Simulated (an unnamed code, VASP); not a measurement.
# Cross-check of SrMn2As2 between VASP and the unnamed code, part 2 of 2

Wanted: the spread between two codes on one cell, functional and k mesh. The cell is taken from a series of VASP runs on this material, whose earlier steps may have relaxed, scaled or displaced it; both programs get it as it stands.

VASP 6.6.1 and the unnamed code.

So far: The structure; VASP: relaxation of cell and atoms, PBEsol.

## Step 3: unnamed code: relaxation of cell and atoms, PBEsol

Level of this step: the unnamed code beside VASP: Kohn-Sham DFT, plane waves, PBEsol (unnamed code).

The unnamed code runs on its default PAW (the set named soft_2) files.

The same cell, functional, mesh and smearing now go to the unnamed code, which takes its cutoff from its data sets.

Contents of input.yaml:

```yaml
crystal:
  lattice:
    - [4.0763099881, 0.0, 0.0]
    - [-2.0381549941, 3.5301880034, 0.0]
    - [0.0, 0.0, 7.351467]
  atoms:
    - { symbol: Sr, position: [0.0, 0.0, 0.0] }
    - { symbol: As, position: [0.3333333333, 0.6666666667, 0.282043] }
    - { symbol: As, position: [0.6666666667, 0.3333333333, 0.717957] }
    - { symbol: Mn, position: [0.3333333333, 0.6666666667, 0.612317], spin: 4.0 }
    - { symbol: Mn, position: [0.6666666667, 0.3333333333, 0.387683], spin: -4.0 }
hamiltonian:
  xc: pbesol
  pseudopotentials: { kind: paw }
magnetization:
  spin_polarized: true
kpoints:
  mp_grid: { grid: [8, 8, 4] }
scf:
  occupations: { method: methfessel_paxton, width: 0.1 }
relax:
  f_tol: 0.01
  max_steps: 60
  cell: { stress_tol: 0.05 }
output:
  forces: true
  stress: true
```

Started as:

```sh
$ dft run input.yaml --threads 4 --pin off --max-ram 9216MiB --backend cpu --events-out ev --progress --plain --runs-dir out
```

Numbers of over 12 decimals in the logs are rounded to 6 here.

The program printed:

```text
Engine: dft, aarch64-unknown-linux-gnu
Pseudopotentials: kind: paw
Pseudopotential: Sr, paw, valence charge 10, recommended cutoff 420 eV (normal), Sr.paw
Pseudopotential: As, paw, valence charge 15, recommended cutoff 420 eV (normal), As.paw
Pseudopotential: Mn, paw, valence charge 15, recommended cutoff 420 eV (normal), Mn.paw
Functional definition: PBEsol
  exchange = pbesol_x
  correlation = pbesol_c
Crystal: 5 atoms, lattice volume = 105.789 Å³
Basis set: ecut = 420 eV, 2053 PW (Γ), exchange–correlation on 60×60×100 points (8 copies of the dense FFT grid, shifted against one another)
Bands: 47, of which v1, the nominal top of the filled ones, is band 35 counted from 1 (34 counted from 0)
Symmetry: 6 space group operations
Space group: P3m1 (ITA 156), of the structure as read, at distance tolerance 4.7e-5 Å
Magnetic group: BNS 164.87 (UNI 1317), of the structure as read, at distance tolerance 4.7e-5 Å
k-points: 35 of 256 (time reversal used)
Non-local potential: Sr, projectors of the file, l = 0: 3, l = 1: 2, l = 2: 2
Non-local potential: As, projectors of the file, l = 0: 2, l = 1: 2, l = 2: 3, l = 3: 1
Non-local potential: Mn, projectors of the file, l = 0: 3, l = 1: 2, l = 2: 3, l = 3: 1
PAW form: soft (Blöchl's): semilocal exchange-correlation on the pseudo side does not see the compensation charge
PAW frozen core: Sr, regenerated for the run's functional, and the local potential with it (the file was generated under x = pbe(κ = 0.804, μ = 0.219515), c = pbe(β = 0.066725))
PAW frozen core: As, regenerated for the run's functional, and the local potential with it (the file was generated under x = pbe(κ = 0.804, μ = 0.219515), c = pbe(β = 0.066725))
PAW frozen core: Mn, regenerated for the run's functional, and the local potential with it (the file was generated under x = pbe(κ = 0.804, μ = 0.219515), c = pbe(β = 0.066725))
PAW one-centre angular grid: Sr, 110 points (default); XC on 64 Gauss nodes
PAW one-centre angular grid: As, 590 points (default); XC on 64 Gauss nodes
PAW one-centre angular grid: Mn, 590 points (default); XC on 64 Gauss nodes
Initial density: superposition of atomic densities (chi_scale 0.1, normalization cell, long waves kept (reshape's long-wave potential 0.12 eV rms))
Starting moments: Σ|m| = 8 μB on 2 of 5 sites
Starting magnetic order: antiferromagnet; an inversion exchanges its spin sublattices: spin-degenerate at every k-point
Initial wavefunctions: pseudopotential atomic-orbital guess
Functional: x = pbesol(κ = 0.804, μ = 0.123457), c = pbesol(β = 0.046)
SCF iter   1: F=—  HF=-20858.128877 eV  |F-HF|=—  |Δ(HF+E_count)|=         —  Δρ=2.06e-2 (↑2.06e-2 ↓2.06e-2)  dr2=4.56e0  dr2_m=3.48e-2  M=0.000 μB ∫|m|=8.010 μB  β_m=0.30  ethr=3.10e-3  ⟨swp⟩=7.4  Hψ=14788  notcnv=0  defer=27
Mixer restart at iter 1: flushing history
preconditioner: auto → Kerker (q_TF=auto, 2.547 Å⁻¹)  [metal: Δε(μ)=0.047 eV  Ē_g=9.726 eV  σ=0.100 eV  W_gap=0.26  n_scr=34 (ndim 8)  ℏωp=20.4 eV  f_vac=0.000  D(μ)=2.19/eV (n_scr^D=10)]
spin=Collinear: Kerker preconditioning applied to the charge; magnetization (m = ρ↑ − ρ↓) channel mixes plain (no charge-response kernel on spin).
SCF iter   2: F=—  HF=-20858.112072 eV  |F-HF|=—  |Δ(HF+E_count)|=   1.68e-2  Δρ=1.59e-2 (↑1.59e-2 ↓1.59e-2)  dr2=2.82e0  dr2_m=2.01e-2  M=-0.000 μB ∫|m|=7.976 μB  β_m=0.65  ethr=3.10e-3  ⟨swp⟩=2.0  Hψ=4248  notcnv=0  defer=420
SCF iter   3: F=—  HF=-20858.269524 eV  |F-HF|=—  |Δ(HF+E_count)|=   1.57e-1  Δρ=6.90e-3 (↑6.90e-3 ↓6.89e-3)  dr2=1.35e-1  dr2_m=2.80e-2  M=0.000 μB ∫|m|=7.785 μB  β_m=0.73  ethr=3.10e-3  ⟨swp⟩=2.7  Hψ=4911  notcnv=0  defer=422
SCF iter   4: F=—  HF=-20858.274081 eV  |F-HF|=—  |Δ(HF+E_count)|=         —  Δρ=7.35e-3 (↑7.34e-3 ↓7.35e-3)  dr2=4.32e-2  dr2_m=4.54e-2  M=0.000 μB ∫|m|=7.597 μB  β_m=0.73  ethr=1.93e-4  ⟨swp⟩=2.2  Hψ=6120  notcnv=0  defer=414
Mixer restart at iter 4: flushing history
SCF iter   5: F=—  HF=-20858.260130 eV  |F-HF|=—  |Δ(HF+E_count)|=   1.40e-2  Δρ=2.64e-3 (↑2.64e-3 ↓2.63e-3)  dr2=2.15e-2  dr2_m=4.47e-3  M=-0.000 μB ∫|m|=7.582 μB  β_m=0.86  ethr=6.17e-5  ⟨swp⟩=2.2  Hψ=5542  notcnv=0  defer=414
SCF iter   6: F=—  HF=-20858.258769 eV  |F-HF|=—  |Δ(HF+E_count)|=   1.36e-3  Δρ=2.35e-3 (↑2.32e-3 ↓2.35e-3)  dr2=1.57e-2  dr2_m=8.77e-4  M=0.000 μB ∫|m|=7.567 μB  β_m=0.70  ethr=3.07e-5  ⟨swp⟩=2.0  Hψ=5532  notcnv=0  defer=414
SCF iter   7: F=—  HF=-20858.256196 eV  |F-HF|=—  |Δ(HF+E_count)|=   2.57e-3  Δρ=7.37e-4 (↑7.37e-4 ↓7.37e-4)  dr2=2.11e-3  dr2_m=3.45e-4  M=0.000 μB ∫|m|=7.582 μB  β_m=0.85  ethr=2.24e-5  ⟨swp⟩=2.0  Hψ=6024  notcnv=0  defer=414
SCF iter   8: F=—  HF=-20858.256394 eV  |F-HF|=—  |Δ(HF+E_count)|=   1.98e-4  Δρ=4.09e-4 (↑4.09e-4 ↓4.06e-4)  dr2=8.81e-4  dr2_m=6.93e-5  M=-0.000 μB ∫|m|=7.585 μB  β_m=0.74  ethr=3.02e-6  ⟨swp⟩=2.1  Hψ=4984  notcnv=0  defer=414
SCF iter   9: F=—  HF=-20858.256114 eV  |F-HF|=—  |Δ(HF+E_count)|=   2.80e-4  Δρ=1.85e-4 (↑1.85e-4 ↓1.84e-4)  dr2=1.94e-4  dr2_m=9.22e-6  M=-0.000 μB ∫|m|=7.591 μB  β_m=0.87  ethr=1.26e-6  ⟨swp⟩=2.0  Hψ=5108  notcnv=0  defer=414
[...]
SCF iter  14: F=—  HF=-20858.248855 eV  |F-HF|=—  |Δ(HF+E_count)|=   1.55e-7  S|Δr|=    0.00e0  Δρ=1.15e-5 (↑1.15e-5 ↓1.09e-5)  dr2=7.55e-7  dr2_m=1.81e-8  M=0.000 μB ∫|m|=7.590 μB  β_m=0.67  ethr=4.69e-9  ⟨swp⟩=1.9  Hψ=3225  notcnv=0  defer=414
SCF iter  15: F=—  HF=-20858.248855 eV  |F-HF|=—  |Δ(HF+E_count)|=   6.99e-8  S|Δr|=    0.00e0  Δρ=3.57e-6 (↑3.57e-6 ↓3.25e-6)  dr2=1.76e-7  dr2_m=3.91e-9  M=0.000 μB ∫|m|=7.590 μB  β_m=0.71  ethr=1.08e-9  ⟨swp⟩=2.0  Hψ=3606  notcnv=0  defer=414
SCF iter  16: F=-20858.248855 eV  HF=-20858.248855 eV  |F-HF|=2.17e-8  |Δ(HF+E_count)|=   2.22e-8  S|Δr|=    0.00e0  Δρ=1.89e-6 (↑1.89e-6 ↓1.81e-6)  dr2=3.16e-8  dr2_m=1.53e-9  M=0.000 μB ∫|m|=7.590 μB  ethr=1.43e-10  ⟨swp⟩=4.0  Hψ=9215  notcnv=0
SCF 1 converged in 16 iterations: F = -20858.248855 eV  dr2 = 3.16e-8
  greatest PAW one-centre occupation: 1.002 electrons in one spin orbital (limit 2), on the Mn atom at site 3 (counted from 0), in its partial waves of l = 1
relax step   1: F+E_penalty+E_count = -20858.24885464 eV  Δ(F+E_penalty+E_count) = +0.000e0 eV  max|allowed force component| = 3.471e-1 eV/Å  Δτ_max = 0.0000 Å  P = -0.472 GPa  Ω = 105.789 Å³  (16 SCF iters, dr2 threshold 1.00e-7 eV, accepted)
[...]
relax step   2: F+E_penalty+E_count = -20858.28451952 eV  Δ(F+E_penalty+E_count) = -3.566e-2 eV  max|allowed force component| = 1.874e-1 eV/Å  Δτ_max = 0.0331 Å  P = +0.447 GPa  Ω = 104.346 Å³  energy of the carried Pulay correction = +2.044e-4 eV  (10 SCF iters, dr2 threshold 5.00e-7 eV, accepted)
[...]
relax step   3: F+E_penalty+E_count = -20858.28989378 eV  Δ(F+E_penalty+E_count) = -5.374e-3 eV  max|allowed force component| = 5.470e-2 eV/Å  Δτ_max = 0.0153 Å  P = +0.046 GPa  Ω = 105.376 Å³  energy of the carried Pulay correction = +5.819e-5 eV  (7 SCF iters, dr2 threshold 5.00e-7 eV, accepted)
[...]
relax step   4: F+E_penalty+E_count = -20858.29028467 eV  Δ(F+E_penalty+E_count) = -3.909e-4 eV  max|allowed force component| = 8.676e-3 eV/Å  Δτ_max = 0.0042 Å  P = +0.008 GPa  Ω = 105.380 Å³  energy of the carried Pulay correction = +5.764e-5 eV  (7 SCF iters, dr2 threshold 1.87e-7 eV, accepted)
[...]
relax step   5: F+E_penalty+E_count = -20858.29022774 eV  Δ(F+E_penalty+E_count) = +5.693e-5 eV  max|allowed force component| = 8.621e-3 eV/Å  Δτ_max = 0.0000 Å  P = +0.009 GPa  Ω = 105.380 Å³  stress off target by 2.65e-2 GPa  SCF on the basis re-selected at this cell (its energy is not comparable with the rows above)  (10 SCF iters)
basis re-selected at this cell: Δ(F+E_penalty+E_count) = +5.693e-5 eV, ΔP = +0.000 GPa vs the last step (what re-selecting the basis moved, of the pressure what is left beyond the Pulay correction that the steps carried, after the strain that the cell walked since its last selection, with what the two solves' SCF thresholds leave and, on support functions, any second-order correction that the steps lacked; it is no measure of the basis error at this ecutwfc). The dense FFT grid was sized anew with the basis: this SCF ran on 30×30×48 points, the steps before it on 30×30×50, so part of this shift can come from that change (see relax.cell in the input reference). [rest of the remark cut]
SCF converged after 10 iterations
Stability not checked: this state was not tested for a lower state beside it, because cold or Methfessel-Paxton smearing, or corrected tetrahedra, fill the levels in a way that the test cannot read (fill_not_monotonic; see scf.lower_state_search)
Magnetization: -0.0000 μB (35.0000 up, 35.0000 down)
Absolute magnetization: 7.6422 μB (∫|ρ↑−ρ↓|, with the PAW one-centre terms)
Spin contamination: 3.6999 ħ² per cell (⟨S²⟩ above its minimum at these occupations)
Per-site moments (μB) at R_I (Å): [(1.3161965382415082e-7, 1.279747), (0.00975018, 0.981934), (-0.00974985, 0.981935), (3.280989, 0.981934), (-3.280992, 0.981935)]
Free energy (F): -20858.290228 eV
Harris-Foulkes:  -20858.290228 eV  (|F-HF|=1.09e-11)
Internal energy: -20858.291052 eV  (E = F + TS)
E sigma→0 (E₀):  -20858.290434 eV
Entropy (-TS):   0.000824 eV (0.165 meV/atom)
Fermi energy:    11.023378 eV
--- Per-component energies (eV) ---
  E_band       = -1102.882937
  E_kinetic    = 1061.764974
  E_local      = -9886.999499  (includes V_loc(G=0)·N_el)
  E_nonlocal   = -636.287133
  E_hartree    = 4577.478065
  E_xc         = -554.534587
  E_vxc        = -609.953072  (∫ρ·V_xc dr)
  E_paw        = -8778.858980  (= ΣΔE_a)
  E_vpaw       = -186.364183  (= ΣTr[D̂ρ^β])
  E_aug_tail   = -0.000002  (compensation charges beyond the density's cutoff)
  E_ewald      = -6643.260396
  E_core_change = 2.406505  (= ΣΔE_core)
  E_smearing   = 0.000824  (= −TS)
  E_closure    = 0.000000  (closes the sum)
  Σ components = -20858.290228   (vs F -20858.290228, Δ=0.00e0)
--- Forces (eV/Å), atoms counted from 1 ---
  atom   1  Sr    -0.00000000    -0.00000000     0.00003285
  atom   2  As    -0.00000000    -0.00000000    -0.00862053
  atom   3  As     0.00000000    -0.00000000     0.00858704
  atom   4  Mn    -0.00000000     0.00000000    -0.00533232
  atom   5  Mn     0.00000000     0.00000000     0.00533329
  max |Σ_I F_I| component: 3.23e-7 eV/Å
--- Stress (GPa, compression-positive) ---
       -0.000249       0.000000       0.000000
        0.000000      -0.000249      -0.000000
        0.000000      -0.000000       0.026517
  P = ⅓ Tr σ = 0.0087 GPa (0.087 kbar)
--- Relaxed structure (4 steps of the walk, 4 accepted, 1 SCFs on fresh bases) ---
  F+E_penalty+E_count = -20858.29022774 eV   max|allowed force component| = 8.621e-3 eV/Å   (the final SCF, on the basis selected at the relaxed cell)
  cell:  # Å, volume = 105.3799 Å³
    - [4.120200, 2.917835057004439e-11, -1.5688521597158549e-18]
    - [-2.060100, 3.568198, 7.844260798938376e-19]
    - [-2.829364036025438e-18, 0, 7.167876]
  atoms:
    - { symbol: Sr, position: [0, 0, -6.957471908480194e-7] }
    - { symbol: As, position: [0.333333, 0.666667, 0.277846] }
    - { symbol: As, position: [0.666667, 0.333333, 0.722154] }
    - { symbol: Mn, position: [0.333333, 0.666667, 0.609945] }
    - { symbol: Mn, position: [0.666667, 0.333333, 0.390055] }
```

It took 46 s on 4 threads of Arm Neoverse V1, shared host; peak memory 0.62 GiB; 3 min of CPU time.

## Step 4: Differences

Known differences besides the potentials themselves: both relaxations stop at a tolerance, which leaves soft axes loose, and VASP keeps its plane-wave basis; the data sets hold 70 valence electrons in the unnamed code (default PAW (the set named soft_2) files) and 46 in VASP; the cutoff is 420 eV in the unnamed code and 450 eV in VASP; the unnamed code makes its cores anew for this functional, VASP keeps those of its PBE data sets; VASP leaves aspherical gradient terms in its spheres out (LASPH is not set), the unnamed code keeps them; the unnamed code adds a Pulay correction to the stress that steers its cell, VASP none; site moments are counted in spheres of each program's own size. Total energies have different zeros and are not compared.

The two programs side by side:

| quantity | unnamed code | VASP | difference |
| --- | --- | --- | --- |
| volume (Å³) | 105.38 | 105.65 | -0.25 % |
| edge a after relaxation, in the typed setting (Å) | 4.120 | 4.124 | -0.09 % |
| edge c after relaxation, in the typed setting (Å) | 7.168 | 7.173 | -0.08 % |
| moment on Mn4 (μB) | 3.28 | 3.45 | -0.17 |
| moment on Mn5 (μB) | -3.28 | -3.45 | +0.17 |

The walks stopped with 0.01 GPa left in the unnamed code and -0.05 GPa in VASP; each walk ends within a tolerance, so the volume difference is uncertain by about these residues over the bulk modulus, most in soft cells.

## Step 5: What came out

```
difference in volume (relaxation of cell and atoms, PBEsol) : -0.25 %
```

**Reading.** The difference in volume is -0.25 % (relaxation of cell and atoms, PBEsol), within the 1.2 % picked in this series as the mark of a large difference, as far as the stopping tolerances let one tell. How closely two codes agree says nothing of how well the functional describes the real material.

[Lines on the potential files, build, host, timing and source positions are cut from VASP's logs without a mark.]

[Logs are printed without paths, hosts, clocks, repeated set-up lines and the standing remarks that a program may print on its own settings, such as how far it seeks lower states.]

[Hosts, paths, dates, database ids (printed as entryN), source tags and the programs' standing remarks are cut or masked in the printed files.]
